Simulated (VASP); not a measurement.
A run of VASP 6.6.1:

INCAR

```
PREC = Accurate
ENCUT = 520
EDIFF = 1E-6
ISMEAR = 0
SIGMA = 0.1
LREAL = False
LASPH = True
NELM = 100
ALGO = Normal
ISIF = 2
LWAVE = False
LCHARG = False
GGA = PE
NBANDS = 24
```

KPOINTS

```
Automatic mesh
0
Gamma
  6 6 6
```

Contents of POSCAR:

```
NaTlTe2
1.0
    2.0483595821      1.1826209562      7.1203224470
   -2.0483595821      1.1826209562      7.1203224470
    0.0000000000     -2.3652419123      7.1203224470
Na Tl Te
1 1 2
Direct
    0.5000000000      0.5000000000      0.5000000000
    0.0000000000      0.0000000000      0.0000000000
    0.2628564869      0.2628564869      0.2628564869
    0.7371435131      0.7371435131      0.7371435131
```

Potentials or basis: VASP PAW PBE potentials, release 64 (Na_pv, Tl_d, Te).

The run is started by

```sh
$ cat potpaw_PBE.64/Na_pv/POTCAR potpaw_PBE.64/Tl_d/POTCAR potpaw_PBE.64/Te/POTCAR > POTCAR
$ mpirun -np 1 vasp_std > vasp.out
```

Hardware: 1 thread of Intel(R) Xeon(R) 6975P-C (Granite Rapids), with other jobs on the host.

Task: How long does it take, and how much memory?

Result: Run time: 85 s on 1 thread of Intel(R) Xeon(R) 6975P-C (Granite Rapids), with other jobs on the host, peak memory 0.43 GiB. Counts: scf iterations 14, k points 32.
